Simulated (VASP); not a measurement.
# CdF2 in VASP: single point with PBE

Aim: the single point of CdF2 with PBE.

Program: VASP 6.6.1. These are calculated values, not measurements. Logs are shortened: lines on timing, memory, paths and dates and some standing lists are left out, and cuts for length are marked.

## 1. The cell of the first run

The cell holds a slab with vacuum, 3 atoms: a = 3.553 Å, b = 3.553 Å, c = 16.990 Å, α = 90.00°, β = 90.00°, γ = 60.00°.

## 2. Single point, PBE, non-collinear spin, zero start, spin-orbit coupling

File INCAR:

```
SYSTEM = CdF2
PREC = Accurate
ENCUT = 520
EDIFF = 1E-6
ISMEAR = 0
SIGMA = 0.01
LREAL = .FALSE.
LASPH = .TRUE.
NELM = 150
ALGO = Normal
ISIF = 2
LWAVE = .FALSE.
LCHARG = .FALSE.
MAGMOM = 0 0 0 0 0 0 0 0 0
LORBIT = 11
LSORBIT = .TRUE.
GGA_COMPAT = .FALSE.
LORBMOM = .TRUE.
GGA = PE
NBANDS = 39
```

File KPOINTS:

```
Automatic mesh
0
G
  9 9 1
  0 0 0
```

File POSCAR:

```
CdF2
1.0
    3.5531894149     -0.0000000035      0.0000000000
    1.7765947104      3.0771522960      0.0000000000
    0.0000000000      0.0000000000     16.9900000000
Cd F
1 2
Direct
    0.6666666667      0.6666666667      0.5000000000
    0.0000000000      0.0000000000      0.5585224801
    0.3333333333      0.3333333333      0.4414775199
```

Potentials or basis: VASP PAW PBE potentials, release 64 (Cd, F).

Run with:

```sh
$ cat potpaw_PBE.64/Cd/POTCAR potpaw_PBE.64/F/POTCAR > POTCAR
$ mpirun -np 1 vasp_ncl > vasp.out
```

OUTCAR:

```text
SYSTEM = CdF2
   PREC = Accurate
   ENCUT = 520
   EDIFF = 1E-6
   ISMEAR = 0
   LREAL = .FALSE.
   LASPH = .TRUE.
   NELM = 150
   ISIF = 2
   LORBIT = 11
   LSORBIT = .TRUE.
   GGA = PE

 ion  position               nearest neighbor table
   1  0.667  0.667  0.500-   2 2.28   3 2.28   3 2.28   2 2.28   2 2.28   3 2.28
   2  0.000  0.000  0.559-   1 2.28   1 2.28   1 2.28
   3  0.333  0.333  0.441-   1 2.28   1 2.28   1 2.28

  LATTYP: Found a hexagonal cell.
 ALAT       =     3.5531894148
 C/A-ratio  =     4.7816195582

  Lattice vectors:

 A1 = (  -1.7765947104,  -3.0771522960,   0.0000000000)
 A2 = (   3.5531894149,  -0.0000000035,   0.0000000000)
 A3 = (   0.0000000000,   0.0000000000,  16.9900000000)

Analysis of symmetry for initial positions (statically):
=====================================================================
 Subroutine PRICEL returns:
 Original cell was already a primitive cell.

 Routine SETGRP: Setting up the symmetry group for a
 hexagonal supercell.

 Subroutine GETGRP returns: Found 12 space group operations
 (whereof  6 operations were pure point group operations)
 out of a pool of 24 trial point group operations.

The static configuration has the point symmetry C_3v.
 The point group associated with its full space group is D_3d.

Analysis of symmetry for dynamics (positions and initial velocities):
=====================================================================
 Subroutine PRICEL returns:
 Original cell was already a primitive cell.

 Routine SETGRP: Setting up the symmetry group for a
 hexagonal supercell.

 Subroutine GETGRP returns: Found 12 space group operations
 (whereof  6 operations were pure point group operations)
 out of a pool of 24 trial point group operations.

The dynamic configuration has the point symmetry C_3v.
 The point group associated with its full space group is D_3d.

Analysis of structural, dynamic, and magnetic symmetry:
=====================================================================
 Subroutine PRICEL returns:
 Original cell was already a primitive cell.

 Routine SETGRP: Setting up the symmetry group for a
 hexagonal supercell.

 Subroutine GETGRP returns: Found 12 space group operations
 (whereof  6 operations were pure point group operations)
 out of a pool of 24 trial point group operations.

The overall configuration has the point symmetry C_3v.
 The point group associated with its full space group is D_3d.

 Subroutine INISYM returns: Found 12 space group operations
 (whereof  6 operations are pure point group operations),
 and found     1 'primitive' translations

----------------------------------------------------------------------------------------

                                     Primitive cell

  volume of cell :     185.7636

  direct lattice vectors                    reciprocal lattice vectors
     3.553189415 -0.000000003  0.000000000     0.281437290 -0.162487895  0.000000000
     1.776594710  3.077152296  0.000000000     0.000000000  0.324975790  0.000000000
     0.000000000  0.000000000 16.990000000     0.000000000  0.000000000  0.058858152

  length of vectors
     3.553189415  3.553189415 16.990000000     0.324975790  0.324975790  0.058858152

  position of ions in fractional coordinates (direct lattice)
     0.666666667  0.666666667  0.500000000
     0.000000000  0.000000000  0.558522480
     0.333333333  0.333333333  0.441477520

  ion indices of the primitive-cell ions
   primitive index   ion index
                 1           1
                 2           2
                 3           3

----------------------------------------------------------------------------------------

 KPOINTS: Automatic mesh

Automatic generation of k-mesh.
 Grid dimensions read from file:
 generate k-points for:    9    9    1

 Generating k-lattice:

[... 83 lines left out ...]
   NGX = 13   NGY = 13   NGZ = 63

 number of electron      25.9999996 magnetization       0.0000000      0.0000000      0.0000000

 number of electron      25.9999996 magnetization       0.0000000      0.0000000     -0.0000000

 number of electron      25.9999996 magnetization      -0.0000000     -0.0000000     -0.0000000

 Free energy of the ion-electron system (eV)
  ---------------------------------------------------
  ext. energy  EPLUGINS =         0.00000000
  ---------------------------------------------------
  free energy    TOTEN  =       -10.69988983 eV

  energy without entropy =      -10.69988983  energy(sigma->0) =      -10.69988983

 E-fermi :  -7.1277     XC(G=0):  -2.8142

 val. band max:       -7.1984337180   @ k =   0.0000   0.0000   0.0000
 cond. band min:      -3.3942236546   @ k =   0.0000   0.0000   0.0000
 fundamental gap:      3.8042100634
 Fermi energy:        -7.1276547864

 k-point     1 :       0.0000    0.0000    0.0000
  band No.  band energies     occupation
      1     -27.3996      1.00000
      2     -27.3996      1.00000
      3     -26.9409      1.00000
      4     -26.9409      1.00000
      5     -12.8730      1.00000
      6     -12.8730      1.00000
[... 481 lines left out ...]
     37       6.0181      0.00000
     38       6.0182      0.00000
 [bands above 38 left out]

------------------------ aborting loop because EDIFF is reached ----------------------------------------

  FORCE on cell =-STRESS in cart. coord.  units (eV):
  Direction    XX          YY          ZZ          XY          YZ          ZX
  --------------------------------------------------------------------------------------
  -------------------------------------------------------------------------------------
  Total        0.2495280      0.2495280      0.0427098     -0.0000000      0.0000000      0.0000000
  in kB        2.1521331      2.1521331      0.3683638     -0.0000000      0.0000000      0.0000000
  external PRESSURE =       1.5575433 kB  Pullay stress =       0.0000000 kB

 VOLUME and BASIS-vectors are now :
 -----------------------------------------------------------------------------
  energy-cutoff  :      520.00
  volume of cell :      185.76
      direct lattice vectors                 reciprocal lattice vectors
     3.553189415 -0.000000003  0.000000000     0.281437290 -0.162487895  0.000000000
     1.776594710  3.077152296  0.000000000     0.000000000  0.324975790  0.000000000
     0.000000000  0.000000000 16.990000000     0.000000000  0.000000000  0.058858152

 POSITION                                       TOTAL-FORCE (eV/Angst)
 -----------------------------------------------------------------------------------
      3.55319      2.05143      8.49500         0.000000     -0.000000     -0.000000
      0.00000      0.00000      9.48930        -0.000000     -0.000000      0.064413
      1.77659      1.02572      7.50070         0.000000      0.000000     -0.064413
 -----------------------------------------------------------------------------------
    total drift:                               -0.000000     -0.000000     -0.000002

  FREE ENERGIE OF THE ION-ELECTRON SYSTEM (eV)
  ---------------------------------------------------
  free  energy   TOTEN  =       -10.6998898264 eV

  energy  without entropy=      -10.6998898264  energy(sigma->0) =      -10.69988983

 orbital moment (x)

 # of ion     p       d       tot
 ----------------------------------------
  1         0.000  -0.000  -0.000
  2        -0.000   0.000  -0.000
  3        -0.000   0.000  -0.000
 ----------------------------------------
           -0.000  -0.000  -0.000

 orbital moment (y)

 # of ion     p       d       tot
 ----------------------------------------
  1         0.000  -0.000  -0.000
  2         0.000   0.000   0.000
  3         0.000   0.000   0.000
 ----------------------------------------
            0.000  -0.000  -0.000

 orbital moment (z)

 # of ion     p       d       tot
 ----------------------------------------
  1         0.000   0.000   0.000
  2        -0.000   0.000  -0.000
  3        -0.000   0.000  -0.000
 ----------------------------------------
           -0.000   0.000  -0.000

 Spin-Orbit-Coupling matrix elements

 Ion:    1  E_soc:     -0.0463388
 l=   1
     0.0000000    -0.0012076    -0.0014177
    -0.0012076     0.0000000    -0.0012076
    -0.0014177    -0.0012076     0.0000000
 l=   2
     0.0000000    -0.0012775     0.0000000    -0.0012775    -0.0050934
    -0.0012775     0.0000000    -0.0039260    -0.0012812    -0.0012775
     0.0000000    -0.0039260     0.0000000    -0.0039260     0.0000000
    -0.0012775    -0.0012812    -0.0039260     0.0000000    -0.0012775
    -0.0050934    -0.0012775     0.0000000    -0.0012775     0.0000000
 l=   3
     0.0000000     0.0000000     0.0000000     0.0000000     0.0000000     0.0000000     0.0000000
     0.0000000     0.0000000     0.0000000     0.0000000     0.0000000     0.0000000     0.0000000
     0.0000000     0.0000000     0.0000000     0.0000000     0.0000000     0.0000000     0.0000000
     0.0000000     0.0000000     0.0000000     0.0000000     0.0000000     0.0000000     0.0000000
[... 29 lines left out ...]
 l=   2
     0.0000000     0.0000000     0.0000000     0.0000000     0.0000000
     0.0000000     0.0000000     0.0000000     0.0000000     0.0000000
     0.0000000     0.0000000     0.0000000     0.0000000     0.0000000
     0.0000000     0.0000000     0.0000000     0.0000000     0.0000000
     0.0000000     0.0000000     0.0000000     0.0000000     0.0000000
 l=   3
     0.0000000     0.0000000     0.0000000     0.0000000     0.0000000     0.0000000     0.0000000
     0.0000000     0.0000000     0.0000000     0.0000000     0.0000000     0.0000000     0.0000000
     0.0000000     0.0000000     0.0000000     0.0000000     0.0000000     0.0000000     0.0000000
     0.0000000     0.0000000     0.0000000     0.0000000     0.0000000     0.0000000     0.0000000
     0.0000000     0.0000000     0.0000000     0.0000000     0.0000000     0.0000000     0.0000000
     0.0000000     0.0000000     0.0000000     0.0000000     0.0000000     0.0000000     0.0000000
     0.0000000     0.0000000     0.0000000     0.0000000     0.0000000     0.0000000     0.0000000

 total charge

# of ion       s       p       d       tot
------------------------------------------
    1        0.253   0.198   9.680  10.131
    2        1.739   4.319   0.000   6.058
    3        1.739   4.319   0.000   6.058
--------------------------------------------------
tot          3.730   8.836   9.680  22.246

 magnetization (x)

# of ion       s       p       d       tot
------------------------------------------
    1        0.000  -0.000   0.000  -0.000
    2        0.000   0.000   0.000   0.000
    3        0.000   0.000   0.000   0.000
--------------------------------------------------
tot          0.000   0.000   0.000   0.000

 magnetization (y)

# of ion       s       p       d       tot
------------------------------------------
    1        0.000   0.000  -0.000  -0.000
    2       -0.000  -0.000   0.000  -0.000
    3        0.000  -0.000   0.000  -0.000
--------------------------------------------------
tot          0.000  -0.000  -0.000  -0.000

 magnetization (z)

# of ion       s       p       d       tot
------------------------------------------
    1       -0.000   0.000  -0.000  -0.000
    2        0.000   0.000   0.000   0.000
    3        0.000   0.000   0.000   0.000
--------------------------------------------------
tot          0.000   0.000  -0.000   0.000
```

Wall time 3.9 min (1 thread of Intel Xeon Platinum 8259CL at 2.50GHz (Skylake/Cascade Lake), shared host); peak memory 0.74 GiB.

Results:

```yaml
Free_energy: -10.6999 eV
Largest_force: 0.064 eV/Å
Net_moment: 0.00 μB per cell
Valence_electrons_inside_the_program's_atomic_spheres: Cd 10.13; F 6.06
```

Forces in eV/Å, atoms in the order of the input:
```
Cd   0.000  0.000  0.000
F    0.000  0.000  0.064
F    0.000  0.000 -0.064
```

Moments on the atoms (μB; x, y, z):
```
Cd  0.00 0.00 0.00
F   0.00 0.00 0.00
F   0.00 0.00 0.00
```

Caveat: there is no dipole correction, which matters where the two faces differ.
